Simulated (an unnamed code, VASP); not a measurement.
**Cross-check of BP between VASP and the unnamed code**

Aim: how closely do two programs agree when they are given the same cell, functional and k mesh? The cell is taken from a series of runs on this material, whose earlier steps may have relaxed, scaled, displaced or heated it; both programs get it as it stands.

Main program and level: unnamed code; plane waves, with VASP 6.6.1 beside it; PBE.

## Step 1: The structure

It takes space group F-43m (No. 216, cubic). Conventional cell: a = 4.548 Å, b = 4.548 Å, c = 4.548 Å, α = 90.00°, β = 90.00°, γ = 90.00°. Nearest to B lie 4 P at 1.97 Å. Nearest to P lie 4 B at 1.97 Å. Farther neighbours are not listed.

## Step 2: VASP: zone-centre phonons, PBE

Second derivatives magnify differences that forces hide, and they need a tight electronic threshold.

Lines of VASP's logs that name or quote its potential files are left out.

INCAR reads:

```
SYSTEM = BP
PREC = Accurate
ENCUT = 500
EDIFF = 1E-08
NELM = 120
ISMEAR = 0
SIGMA = 0.01
LREAL = .FALSE.
ALGO = Normal
GGA = PE
NBANDS = 10
LORBIT = 11
LWAVE = .FALSE.
LCHARG = .FALSE.
ISIF = 2
IBRION = 8
LEPSILON = .TRUE.
LASPH = .TRUE.
GGA_COMPAT = .FALSE.
EFERMI = MIDGAP
```

POSCAR reads:

```
BP
1.0
    0.0000000000      2.2741853197      2.2741853197
    2.2741853197      0.0000000000      2.2741853197
    2.2741853197      2.2741853197      0.0000000000
B P
1 1
Direct
    0.0000000000      0.0000000000      0.0000000000
    0.2500000000      0.2500000000      0.2500000000
```

KPOINTS reads:

```
Automatic mesh
0
Gamma
12 12 12
0 0 0
```

PAW data sets: B and P (PBE family, release 64).

Command:

```bash
$ export OMP_NUM_THREADS=3
$ mpirun -np 1 vasp_std
```

Numbers of over 12 decimals in the logs are rounded to 6 here.

Output:

```text
[banner, memory and clock lines left out]
running    1 mpi-ranks, on    1 nodes
 distrk:  each k-point on    1 cores,    1 groups
 distr:  one band on    1 cores,    1 groups
 Offloading initialized ...    1 GPUs detected
 POSCAR found type information on POSCAR B P
 POSCAR found :  2 types and       2 ions
 LDA part: xc-table for (Slater+PW92), standard interpolation
 POSCAR, INCAR and KPOINTS ok, starting setup
 FFT: planning ... GRIDC
 FFT: planning ... GRID_SOFT
 FFT: planning ... GRID
 WAVECAR not read
 entering main loop
       N       E                     dE             d eps       ncg     rms          rms(c)
DAV:   1     0.846724156961E+01    0.84672E+01   -0.39233E+03  1440   0.701E+02
DAV:   2    -0.130606226492E+02   -0.21528E+02   -0.20452E+02  2086   0.109E+02
DAV:   3    -0.136213912249E+02   -0.56077E+00   -0.55973E+00  1756   0.162E+01
DAV:   4    -0.136237162467E+02   -0.23250E-02   -0.23245E-02  1810   0.116E+00
DAV:   5    -0.136237260098E+02   -0.97632E-05   -0.97630E-05  1740   0.700E-02    0.714E+00
DAV:   6    -0.130266643128E+02    0.59706E+00   -0.14286E+00  1624   0.554E+00    0.387E+00
DAV:   7    -0.129381550386E+02    0.88509E-01   -0.23400E-01  1876   0.258E+00    0.131E+00
DAV:   8    -0.129303156231E+02    0.78394E-02   -0.28058E-02  1662   0.990E-01    0.203E-01
DAV:   9    -0.129306281116E+02   -0.31249E-03   -0.65889E-04  1660   0.186E-01    0.120E-01
DAV:  10    -0.129308267717E+02   -0.19866E-03   -0.28674E-04  1708   0.111E-01    0.292E-02
DAV:  11    -0.129308361770E+02   -0.94053E-05   -0.10163E-05  1842   0.228E-02    0.309E-02
DAV:  12    -0.129308371583E+02   -0.98127E-06   -0.39020E-06  1642   0.107E-02    0.794E-03
DAV:  13    -0.129308371107E+02    0.47579E-07   -0.80399E-08  1802   0.210E-03    0.447E-03
DAV:  14    -0.129308371829E+02   -0.72179E-07   -0.32275E-08  1590   0.109E-03    0.217E-04
DAV:  15    -0.129308371602E+02    0.22704E-07   -0.22763E-09   820   0.328E-04    0.636E-04
DAV:  16    -0.129308371626E+02   -0.23903E-08   -0.57329E-10   782   0.130E-04
   1 F= -.12930837E+02 E0= -.12930837E+02  d E =0.000000E+00
 Linear response reoptimize wavefunctions to high precision
DAV:   1    -0.129308371620E+02    0.63066E-09   -0.39547E-11   912   0.414E-05
DAV:   2    -0.129308371620E+02   -0.22915E-12   -0.88067E-13   776   0.114E-05
 Linear response G [H, r] |phi>, progress :
  Direction:   1
       N       E                     dE             d eps       ncg     rms
RMM:   1    -0.443487032148E+02   -0.44349E+02   -0.88406E+01  3633   0.448E+01
RMM:   2    -0.329637674106E+02    0.11385E+02   -0.19806E+00  2350   0.114E+01
RMM:   3    -0.330413543866E+02   -0.77587E-01   -0.11566E-01  2475   0.123E+00
RMM:   4    -0.330295910564E+02    0.11763E-01    0.37824E-02  2561   0.156E-01
RMM:   5    -0.330331517429E+02   -0.35607E-02    0.26715E-03  2553   0.208E-02
RMM:   6    -0.330333528108E+02   -0.20107E-03    0.67446E-04  2636   0.319E-03
RMM:   7    -0.330334166154E+02   -0.63805E-04    0.41835E-05  2529   0.537E-04
RMM:   8    -0.330334246805E+02   -0.80651E-05   -0.20139E-06  2173   0.128E-04
RMM:   9    -0.330334245302E+02    0.15031E-06    0.46380E-07  1824   0.766E-05
RMM:  10    -0.330334243385E+02    0.19173E-06   -0.87355E-06  1616   0.742E-05
RMM:  11    -0.330334242146E+02    0.12386E-06   -0.28226E-05  1396   0.747E-05
RMM:  12    -0.330334242823E+02   -0.67653E-07   -0.20706E-05  1194   0.755E-05
 Linear response G [H, r] |phi>, progress :
  Direction:   2
       N       E                     dE             d eps       ncg     rms
RMM:   1    -0.409899188709E+02   -0.40990E+02   -0.85401E+01  3620   0.428E+01
RMM:   2    -0.338890476733E+02    0.71009E+01   -0.10145E+00  2328   0.970E+00
RMM:   3    -0.339852399675E+02   -0.96192E-01   -0.99477E-02  2459   0.102E+00
RMM:   4    -0.339738536572E+02    0.11386E-01    0.37889E-02  2559   0.132E-01
RMM:   5    -0.339774084299E+02   -0.35548E-02    0.26685E-03  2554   0.176E-02
RMM:   6    -0.339776087803E+02   -0.20035E-03    0.67523E-04  2630   0.270E-03
RMM:   7    -0.339776717139E+02   -0.62934E-04    0.51214E-05  2523   0.440E-04
RMM:   8    -0.339776800030E+02   -0.82891E-05    0.48295E-07  2132   0.987E-05
RMM:   9    -0.339776800046E+02   -0.15845E-08    0.75535E-07  1853   0.568E-05
RMM:  10    -0.339776800034E+02    0.11425E-08    0.82210E-07  1714   0.553E-05
RMM:  11    -0.339776800034E+02    0.35740E-11    0.11579E-06  1427   0.554E-05
RMM:  12    -0.339776800039E+02   -0.41004E-09   -0.52969E-07  1169   0.558E-05
 Linear response G [H, r] |phi>, progress :
  Direction:   3
       N       E                     dE             d eps       ncg     rms
RMM:   1    -0.247087079076E+02   -0.24709E+02    0.68984E+01  3495   0.418E+01
RMM:   2    -0.203042433471E+02    0.44045E+01   -0.23728E+00  2317   0.101E+01
RMM:   3    -0.202803394863E+02    0.23904E-01   -0.42890E-02  2435   0.116E+00
RMM:   4    -0.202797087296E+02    0.63076E-03   -0.44593E-04  2512   0.149E-01
RMM:   5    -0.202797108924E+02   -0.21628E-05   -0.12770E-05  2524   0.209E-02
RMM:   6    -0.202797110493E+02   -0.15687E-06   -0.53685E-07  2556   0.325E-03
RMM:   7    -0.202797110539E+02   -0.46501E-08   -0.66595E-07  2440   0.552E-04
RMM:   8    -0.202797110702E+02   -0.16308E-07    0.12698E-06  2131   0.121E-04
RMM:   9    -0.202797110576E+02    0.12654E-07   -0.57876E-07  1793   0.623E-05
[...]
RMM:   2    -0.556289011750E+00   -0.20766E-01   -0.54560E-03  9117   0.454E-01    0.123E+00
RMM:   3    -0.545034710687E+00    0.11254E-01   -0.67104E-03  9306   0.474E-01    0.708E-01
RMM:   4    -0.564667721904E+00   -0.19633E-01   -0.70804E-03  9232   0.502E-01    0.129E-01
RMM:   5    -0.571364431565E+00   -0.66967E-02   -0.20402E-04  9294   0.100E-01    0.213E-02
RMM:   6    -0.571487138296E+00   -0.12271E-03   -0.40555E-06  9688   0.130E-02    0.105E-02
RMM:   7    -0.571740230692E+00   -0.25309E-03   -0.19903E-06  9378   0.101E-02    0.580E-04
RMM:   8    -0.571749767719E+00   -0.95370E-05   -0.53133E-08 10064   0.870E-04    0.267E-04
RMM:   9    -0.571753440307E+00   -0.36726E-05   -0.17581E-08  9727   0.521E-04    0.103E-04
RMM:  10    -0.571753580308E+00   -0.14000E-06    0.36368E-09  8236   0.568E-05    0.264E-05
RMM:  11    -0.571753747640E+00   -0.16733E-06    0.51622E-11  7218   0.654E-05    0.323E-06
 change of polarisation eV/A/(eV/A) component  1 :     1.068     0.272     0.170
 dielectric tensor                  component  1 :     9.213     2.089     1.311
 Linear response to external field, progress :
  Direction:   2
       N       E                     dE             d eps       ncg     rms          rms(c)
RMM:   1    -0.535522832713E+00   -0.53552E+00   -0.23962E+00 12687   0.297E+00
RMM:   2    -0.556288906963E+00   -0.20766E-01   -0.54588E-03  9119   0.454E-01    0.123E+00
RMM:   3    -0.545034830833E+00    0.11254E-01   -0.67112E-03  9307   0.474E-01    0.708E-01
RMM:   4    -0.564667681604E+00   -0.19633E-01   -0.70813E-03  9230   0.502E-01    0.129E-01
RMM:   5    -0.571364343195E+00   -0.66967E-02   -0.20413E-04  9293   0.100E-01    0.213E-02
RMM:   6    -0.571487078984E+00   -0.12274E-03   -0.40762E-06  9686   0.130E-02    0.105E-02
RMM:   7    -0.571740161435E+00   -0.25308E-03   -0.19939E-06  9364   0.101E-02    0.580E-04
RMM:   8    -0.571749699434E+00   -0.95380E-05   -0.54496E-08 10063   0.870E-04    0.267E-04
RMM:   9    -0.571753370490E+00   -0.36711E-05   -0.18109E-08  9692   0.521E-04    0.103E-04
RMM:  10    -0.571753511341E+00   -0.14085E-06    0.91487E-10  8213   0.568E-05    0.264E-05
RMM:  11    -0.571753677809E+00   -0.16647E-06    0.53576E-10  7237   0.654E-05    0.329E-06
 change of polarisation eV/A/(eV/A) component  2 :     0.216     1.068     0.176
 dielectric tensor                  component  2 :     1.665     9.213     1.356
 Linear response to external field, progress :
  Direction:   3
       N       E                     dE             d eps       ncg     rms          rms(c)
RMM:   1    -0.535549079164E+00   -0.53555E+00   -0.23965E+00 12687   0.297E+00
RMM:   2    -0.556288540075E+00   -0.20739E-01   -0.54619E-03  9119   0.454E-01    0.123E+00
RMM:   3    -0.545034757122E+00    0.11254E-01   -0.67132E-03  9306   0.474E-01    0.708E-01
RMM:   4    -0.564667455185E+00   -0.19633E-01   -0.70826E-03  9230   0.502E-01    0.129E-01
RMM:   5    -0.571364291240E+00   -0.66968E-02   -0.20411E-04  9294   0.100E-01    0.213E-02
RMM:   6    -0.571487108804E+00   -0.12282E-03   -0.40757E-06  9687   0.130E-02    0.105E-02
RMM:   7    -0.571740157885E+00   -0.25305E-03   -0.19941E-06  9379   0.101E-02    0.580E-04
RMM:   8    -0.571749699307E+00   -0.95414E-05   -0.55532E-08 10047   0.870E-04    0.267E-04
RMM:   9    -0.571753368154E+00   -0.36688E-05   -0.19445E-08  9722   0.520E-04    0.103E-04
RMM:  10    -0.571753509417E+00   -0.14126E-06   -0.12096E-09  8196   0.565E-05    0.264E-05
RMM:  11    -0.571753676181E+00   -0.16676E-06   -0.13613E-09  7223   0.651E-05    0.329E-06
 change of polarisation eV/A/(eV/A) component  3 :     0.180     0.262     1.068
 dielectric tensor                  component  3 :     1.383     2.016     9.213
 Linear response DOF=            2
 Linear response progress:
  Degree of freedom:   1/  2
       N       E                     dE             d eps       ncg     rms          rms(c)
RMM:   1    -0.452101609073E-01   -0.45210E-01   -0.52847E-03 13648   0.115E+00
RMM:   2    -0.416542668569E-01    0.35559E-02   -0.19200E-03  8819   0.240E-01    0.141E-01
RMM:   3    -0.416084130159E-01    0.45854E-04   -0.37384E-04  9156   0.824E-02    0.751E-02
RMM:   4    -0.419778419257E-01   -0.36943E-03   -0.30917E-04  8921   0.791E-02    0.960E-03
RMM:   5    -0.419313193822E-01    0.46523E-04   -0.85970E-06  9490   0.118E-02    0.114E-03
RMM:   6    -0.419304702417E-01    0.84914E-06   -0.72963E-07  9487   0.152E-03    0.539E-04
RMM:   7    -0.419288767987E-01    0.15934E-05   -0.59455E-07  9631   0.484E-04    0.111E-04
RMM:   8    -0.419292215035E-01   -0.34470E-06   -0.39864E-08  9729   0.122E-04    0.266E-05
RMM:   9    -0.419290868053E-01    0.13470E-06    0.98074E-08  9923   0.379E-05    0.560E-06
RMM:  10    -0.419291107741E-01   -0.23969E-07    0.28610E-08  9996   0.113E-05    0.126E-06
RMM:  11    -0.419291016195E-01    0.91546E-08    0.34988E-08  9179   0.418E-06    0.364E-07
 first order change of Fermi-energy  -0.25697E+01
 force on displaced ion       1 direction 1 : -18.782   0.000   0.000
 Born effective charge ion    1 direction 1 :  -0.475   0.000   0.000
 Linear response progress:
  Degree of freedom:   2/  2
       N       E                     dE             d eps       ncg     rms          rms(c)
RMM:   1    -0.435394787841E-01   -0.43539E-01    0.47860E-03 13038   0.142E+00
RMM:   2    -0.406104585754E-01    0.29290E-02    0.86658E-04  8678   0.220E-01    0.146E-01
RMM:   3    -0.407908255556E-01   -0.18037E-03    0.45150E-05  9241   0.369E-02    0.834E-02
RMM:   4    -0.410654718076E-01   -0.27465E-03   -0.96586E-05  9065   0.379E-02    0.856E-03
RMM:   5    -0.410259448959E-01    0.39527E-04   -0.14269E-05  9618   0.637E-03    0.420E-03
RMM:   6    -0.410169016281E-01    0.90433E-05   -0.18030E-06  9532   0.983E-04    0.245E-03
RMM:   7    -0.410151254277E-01    0.17762E-05   -0.44675E-07  9437   0.791E-04    0.118E-04
RMM:   8    -0.410144246722E-01    0.70076E-06   -0.25411E-07  9705   0.986E-05    0.542E-05
RMM:   9    -0.410143745423E-01    0.50130E-07   -0.13985E-07  9708   0.408E-05    0.154E-05
RMM:  10    -0.410143883599E-01   -0.13818E-07   -0.29207E-08 10064   0.116E-05    0.984E-06
RMM:  11    -0.410143815238E-01    0.68360E-08    0.12001E-08  9199   0.509E-06    0.305E-07
 first order change of Fermi-energy   0.25699E+01
 force on displaced ion       2 direction 1 : -18.785   0.000   0.000
 Born effective charge ion    2 direction 1 :   0.472   0.000   0.000
 Born effective charges drift removed
 Linear response finished
```

OUTCAR, selected parts (step 2):

```text
ion  position               nearest neighbor table
   1  0.000  0.000  0.000-   2 1.97   2 1.97   2 1.97   2 1.97
   2  0.250  0.250  0.250-   1 1.97   1 1.97   1 1.97   1 1.97

  LATTYP: Found a face centered cubic cell.
 ALAT       =     4.5483706394

 Subroutine GETGRP returns: Found 24 space group operations
 (whereof 24 operations were pure point group operations)

The static configuration has the point symmetry T_d .

 Found     72 irreducible k-points:

   k-points           NKPTS =     72   k-points in BZ     NKDIM =     72   number of bands    NBANDS=     10

   dimension x,y,z NGX =    24 NGY =   24 NGZ =   24
   dimension x,y,z NGXF=    48 NGYF=   48 NGZF=   48

   ENCUT  =  500.0 eV  36.75 Ry    6.06 a.u.   5.86  5.86  5.86*2*pi/ulx,y,z

   NELECT =       8.0000    total number of electrons

 k-points in reciprocal lattice and weights: Automatic mesh
   0.00000000  0.00000000  0.00000000       0.001
   0.08333333  0.00000000  0.00000000       0.005
   0.16666667  0.00000000  0.00000000       0.005
   0.25000000  0.00000000  0.00000000       0.005
   0.33333333  0.00000000  0.00000000       0.005
   0.41666667  0.00000000  0.00000000       0.005
   0.50000000  0.00000000  0.00000000       0.002
   0.08333333  0.08333333  0.00000000       0.003
   0.16666667  0.08333333  0.00000000       0.014
[...]
-0.33333333  0.50000000  0.16666667       0.007
  -0.25000000  0.50000000  0.25000000       0.003

 average (electrostatic) potential at core
       1 -24.8896       2 -81.3579

  Total       -0.0312590     -0.0312590     -0.0312590      0.0000000     -0.0000000      0.0000000
  in kB       -2.1290149     -2.1290149     -2.1290149      0.0000000     -0.0000000      0.0000000
  external PRESSURE =      -2.1290149 kB  Pullay stress =       0.0000000 kB

  energy-cutoff  :      500.00
  volume of cell :       23.52
      direct lattice vectors                 reciprocal lattice vectors
     0.000000000  2.274185320  2.274185320    -0.219858952  0.219858952  0.219858952
     2.274185320  0.000000000  2.274185320     0.219858952 -0.219858952  0.219858952
     2.274185320  2.274185320  0.000000000     0.219858952  0.219858952 -0.219858952

 POSITION                                       TOTAL-FORCE (eV/Angst)
 -----------------------------------------------------------------------------------
      0.00000      0.00000      0.00000        -0.000000      0.000000     -0.000000
      1.13709      1.13709      1.13709         0.000000     -0.000000      0.000000
 -----------------------------------------------------------------------------------
    total drift:                                0.000000      0.000000      0.000000

 MACROSCOPIC STATIC DIELECTRIC TENSOR (including local field effects in DFT)
 ------------------------------------------------------
           9.212923     0.000000     0.000000
          -0.000000     9.212923     0.000000
          -0.000000     0.000000     9.212923
 ------------------------------------------------------

 PIEZOELECTRIC TENSOR (including local field effects)  for field in x, y, z        (C/m^2)
          XX          YY          ZZ          XY          YZ          ZX
  --------------------------------------------------------------------------------
  x     0.00000     0.00000     0.00000     0.00000     0.10158     0.00000
  y     0.00000    -0.00000     0.00000     0.00000     0.00000     0.10158
  z     0.00000     0.00000     0.00000     0.10158     0.00000     0.00000

 BORN EFFECTIVE CHARGES (including local field effects) (in |e|, cummulative output)
 ---------------------------------------------------------------------------------
 ion    1
    1    -0.47520     0.00000     0.00000
    2     0.00000    -0.47520     0.00000
    3    -0.00000    -0.00000    -0.47520
 ion    2
    1     0.47520    -0.00000    -0.00000
    2    -0.00000     0.47520    -0.00000
    3     0.00000     0.00000     0.47520

 Eigenvectors and eigenvalues of the dynamical matrix
 ----------------------------------------------------

   1 f  =   23.933451 THz   150.378305 2PiTHz  798.333977 cm-1    98.980754 meV
             X         Y         Z           dx          dy          dz
      0.000000  0.000000  0.000000     0.000000    0.000000    0.860952
      1.137093  1.137093  1.137093     0.000000   -0.000000   -0.508686

   2 f  =   23.933451 THz   150.378305 2PiTHz  798.333977 cm-1    98.980754 meV
             X         Y         Z           dx          dy          dz
      0.000000  0.000000  0.000000     0.000000   -0.860952   -0.000000
      1.137093  1.137093  1.137093    -0.000000    0.508686   -0.000000

   3 f  =   23.933451 THz   150.378305 2PiTHz  798.333977 cm-1    98.980754 meV
             X         Y         Z           dx          dy          dz
      0.000000  0.000000  0.000000    -0.860952    0.000000    0.000000
      1.137093  1.137093  1.137093     0.508686    0.000000    0.000000

   4 f/i=    0.000877 THz     0.005511 2PiTHz    0.029257 cm-1     0.003627 meV
             X         Y         Z           dx          dy          dz
      0.000000  0.000000  0.000000     0.000000    0.508686    0.000000
      1.137093  1.137093  1.137093     0.000000    0.860952    0.000000

   5 f/i=    0.000877 THz     0.005511 2PiTHz    0.029257 cm-1     0.003627 meV
             X         Y         Z           dx          dy          dz
      0.000000  0.000000  0.000000    -0.000000   -0.000000   -0.508686
      1.137093  1.137093  1.137093    -0.000000    0.000000   -0.860952

   6 f/i=    0.000877 THz     0.005511 2PiTHz    0.029257 cm-1     0.003627 meV
             X         Y         Z           dx          dy          dz
      0.000000  0.000000  0.000000    -0.508686   -0.000000   -0.000000
      1.137093  1.137093  1.137093    -0.860952   -0.000000   -0.000000

 MACROSCOPIC STATIC DIELECTRIC TENSOR IONIC CONTRIBUTION
 ------------------------------------------------------
           0.092479    -0.000000    -0.000000
          -0.000000     0.092479    -0.000000
          -0.000000    -0.000000     0.092479
 ------------------------------------------------------

 ELASTIC MODULI CONTR FROM IONIC RELAXATION (kBar)
 Direction    XX          YY          ZZ          XY          YZ          ZX
 --------------------------------------------------------------------------------
 XX          -0.0000     -0.0000     -0.0000     -0.0000     -0.0000     -0.0000
 YY          -0.0000     -0.0000     -0.0000     -0.0000     -0.0000     -0.0000
 ZZ          -0.0000     -0.0000     -0.0000     -0.0000     -0.0000     -0.0000
 XY          -0.0000     -0.0000     -0.0000   -163.0447      0.0000      0.0000
 YZ          -0.0000     -0.0000     -0.0000      0.0000   -163.0447      0.0000
 ZX          -0.0000     -0.0000     -0.0000      0.0000      0.0000   -163.0447
 --------------------------------------------------------------------------------

 PIEZOELECTRIC TENSOR IONIC CONTR  for field in x, y, z        (C/m^2)
          XX          YY          ZZ          XY          YZ          ZX
  --------------------------------------------------------------------------------
  x    -0.00000    -0.00000    -0.00000     0.00000    -0.11554     0.00000
  y    -0.00000    -0.00000    -0.00000     0.00000     0.00000    -0.11554
  z    -0.00000    -0.00000    -0.00000    -0.11554    -0.00000    -0.00000
```

(Continued in part 2 of 2.)

[Lines on the potential files, build, host, timing and source positions are cut from VASP's logs without a mark.]

[Logs are printed without paths, hosts, clocks, repeated set-up lines and the standing remarks that a program may print on its own settings, such as how far it seeks lower states.]

[Hosts, paths, dates, database ids (printed as entryN), source tags and the programs' standing remarks are cut or masked in the printed files.]

[VASP runs that did not converge can be left out without a line of their own.]
